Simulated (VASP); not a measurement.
# SrB2Rh2 (Fddd) in VASP: a series of runs, part 2 of 2

VASP 6.6.1.

### Step 3. Single point, r2SCAN

This run uses another cell than the first one, of 15.99 Å³/atom.

POSCAR reads:

```
SrB2Rh2
1.0
    0.0000000000      4.7867119200      5.4106239700
    3.0869124900      0.0000000000      5.4106239700
    3.0869124900      4.7867119200      0.0000000000
Sr B Rh
2 4 4
Direct
    0.7500000000      0.7500000000      0.7500000000
    0.5000000000      0.5000000000      0.5000000000
    0.0803393208      0.4196606792      0.0803393208
    0.4196606792      0.0803393208      0.4196606792
    0.1696606792      0.8303393208      0.1696606792
    0.8303393208      0.1696606792      0.8303393208
    0.1194197194      0.1194197194      0.3805802806
    0.3805802806      0.3805802806      0.1194197194
    0.1305802806      0.1305802806      0.8694197194
    0.8694197194      0.8694197194      0.1305802806
```

INCAR.step1 reads:

```
SYSTEM = SrB2Rh2
PREC     = Accurate       ! precision mode
ENCUT    = 520            ! plane-wave cutoff, eV
ISMEAR   = -1             ! smearing method
SIGMA    = 0.1            ! smearing width, eV
LREAL    = .False.        ! projectors in reciprocal space
LASPH    = .True.         ! aspherical terms in the spheres
NELM     = 80             ! most SCF steps
NBANDS   = 57             ! bands
GGA      = PE             ! functional
ALGO     = Normal         ! electronic algorithm
EDIFF    = 1E-4           ! SCF threshold, eV
LWAVE    = .True.         ! write WAVECAR
LCHARG   = .False.        ! write CHGCAR
```

INCAR.step2 reads:

```
SYSTEM = SrB2Rh2
PREC     = Accurate       ! precision mode
ENCUT    = 520            ! plane-wave cutoff, eV
EDIFF    = 1E-7           ! SCF threshold, eV
ISMEAR   = -1             ! smearing method
SIGMA    = 0.1            ! smearing width, eV
LREAL    = .False.        ! projectors in reciprocal space
LASPH    = .True.         ! aspherical terms in the spheres
NELM     = 80             ! most SCF steps
ALGO     = Normal         ! electronic algorithm
ISIF     = 2              ! what is computed and relaxed
LWAVE    = .False.        ! write WAVECAR
LCHARG   = .True.         ! write CHGCAR
METAGGA  = R2SCAN         ! meta-GGA
LMIXTAU  = .True.       
LELF     = .True.         ! ELF
LVHAR    = .True.       
NBANDS   = 57             ! bands
ISTART   = 1
```

KPOINTS reads:

```
Automatic mesh
0
Gamma
  6 6 6
  0 0 0
```

Potentials or basis: VASP PAW PBE potentials, release 64 (Sr_sv, B, Rh_pv).

The run is started by

```bash
> cat potpaw_PBE.64/Sr_sv/POTCAR potpaw_PBE.64/B/POTCAR potpaw_PBE.64/Rh_pv/POTCAR > POTCAR
> cp INCAR.step1 INCAR
> mpirun -np 1 vasp_std > vasp.out
> cp INCAR.step2 INCAR
> mpirun -np 1 vasp_std > vasp.out
```

OUTCAR:

```text
SYSTEM = SrB2Rh2
   PREC = Accurate
   ENCUT = 520
   EDIFF = 1E-7
   ISMEAR = -1
   LREAL = .False.
   LASPH = .True.
   NELM = 80
   ISIF = 2
   METAGGA = R2SCAN
   ISTART = 1

 ion  position               nearest neighbor table
   1  0.750  0.750  0.750-  10 3.13  10 3.13   9 3.13   9 3.13   3 3.16   4 3.16   6 3.21   5 3.21
                             5 3.21   6 3.21   8 3.39   7 3.39   8 3.39   7 3.39   3 3.49   3 3.49
   2  0.500  0.500  0.500-   7 3.13   7 3.13   8 3.13   8 3.13   6 3.16   5 3.16   4 3.21   3 3.21
                             3 3.21   4 3.21   9 3.39   9 3.39  10 3.39  10 3.39   6 3.49   5 3.49
   3  0.080  0.420  0.080-   7 2.15   8 2.15   9 2.15  10 2.15   1 3.16   2 3.21   2 3.21   1 3.49
[... 1677 lines left out ...]

 VOLUME and BASIS-vectors are now :
 -----------------------------------------------------------------------------
  energy-cutoff  :      520.00
  volume of cell :      159.90
      direct lattice vectors                 reciprocal lattice vectors
     0.000000000  4.786711920  5.410623970    -0.161974141  0.104455837  0.092410783
     3.086912490  0.000000000  5.410623970     0.161974141 -0.104455837  0.092410783
     3.086912490  4.786711920  0.000000000     0.161974141  0.104455837 -0.092410783

 POSITION                                       TOTAL-FORCE (eV/Angst)
 -----------------------------------------------------------------------------------
      4.63037      7.18007      8.11594         0.000000      0.000000     -0.000000
      3.08691      4.78671      5.41062        -0.000000      0.000000     -0.000000
      1.54346      0.76912      2.70531        -0.000000     -0.011241     -0.000000
      1.54346      4.01759      2.70531        -0.000000      0.011241     -0.000000
      3.08691      1.62423      5.41062         0.000000      0.011241     -0.000000
      3.08691      7.94919      5.41062         0.000000     -0.011241     -0.000000
      1.54346      2.39336      1.29227         0.000000     -0.000000     -0.005196
      1.54346      2.39336      4.11835         0.000000     -0.000000      0.005196
      3.08691      4.78671      1.41304        -0.000000      0.000000      0.005196
      3.08691      4.78671      9.40821        -0.000000      0.000000     -0.005196
 -----------------------------------------------------------------------------------
    total drift:                                0.000000     -0.000000     -0.000000

  FREE ENERGIE OF THE ION-ELECTRON SYSTEM (eV)
  ---------------------------------------------------
  free  energy   TOTEN  =      -162.4236845230 eV

  energy  without entropy=     -162.3555796804  energy(sigma->0) =     -162.38963210
```

OUTCAR.step1:

```text
SYSTEM = SrB2Rh2
   PREC = Accurate
   ENCUT = 520
   ISMEAR = -1
   LREAL = .False.
   LASPH = .True.
[... 1706 lines left out ...]
      1.54346      2.39336      4.11835         0.000000      0.000000      0.032203
      3.08691      4.78671      1.41304        -0.000000      0.000000      0.032203
      3.08691      4.78671      9.40821        -0.000000      0.000000     -0.032203
 -----------------------------------------------------------------------------------
    total drift:                                0.000000     -0.000000     -0.000000

  FREE ENERGIE OF THE ION-ELECTRON SYSTEM (eV)
  ---------------------------------------------------
  free  energy   TOTEN  =       -64.5888596082 eV

  energy  without entropy=      -64.5117063241  energy(sigma->0) =      -64.55028297
```

It took 51 min on 1 thread of Oxide Virtual Turin-like, shared host; peak memory 0.56 GiB.

What came out:

| Item | Value |
| --- | --- |
| Free energy | -162.4237 eV |
| Pressure | -7.4 GPa |
| Largest force | 0.011 eV/Å |
| Band gap on the k mesh | zero (bands 46 and 47 overlap by 0.39 eV) |

Forces on the atoms (eV/Å):
```
Sr   0.000  0.000  0.000
Sr   0.000  0.000  0.000
B    0.000 -0.011  0.000
B    0.000  0.011  0.000
B    0.000  0.011  0.000
B    0.000 -0.011  0.000
Rh   0.000  0.000 -0.005
Rh   0.000  0.000  0.005
Rh   0.000  0.000  0.005
Rh   0.000  0.000 -0.005
```

Levels at points of the mesh, in eV from the Fermi level:
| k point | band 43 | band 44 | band 45 | band 46 | band 47 | band 48 | band 49 | band 50 |
| --- | --- | --- | --- | --- | --- | --- | --- | --- |
| (0.00, 0.00, 0.00) | -1.47 | -1.17 | -0.82 | -0.34 | -0.22 | 0.47 | 0.65 | 0.97 |
| (0.50, 0.00, 0.00) | -1.77 | -1.57 | -1.37 | -0.12 | 0.26 | 1.46 | 1.53 | 1.88 |
| (0.50, 0.50, 0.00) | -1.58 | -1.58 | -0.42 | -0.42 | -0.19 | -0.19 | 1.03 | 1.03 |
| (0.50, 0.00, 0.50) | -1.50 | -1.50 | -0.74 | -0.74 | 0.47 | 0.47 | 1.71 | 1.71 |
| (0.00, 0.50, 0.50) | -1.86 | -1.86 | -1.57 | -1.57 | 1.44 | 1.44 | 1.71 | 1.71 |

Caveat: the cell stands under tension; the PAW data sets were made with another functional, which shifts forces and pressure a little.
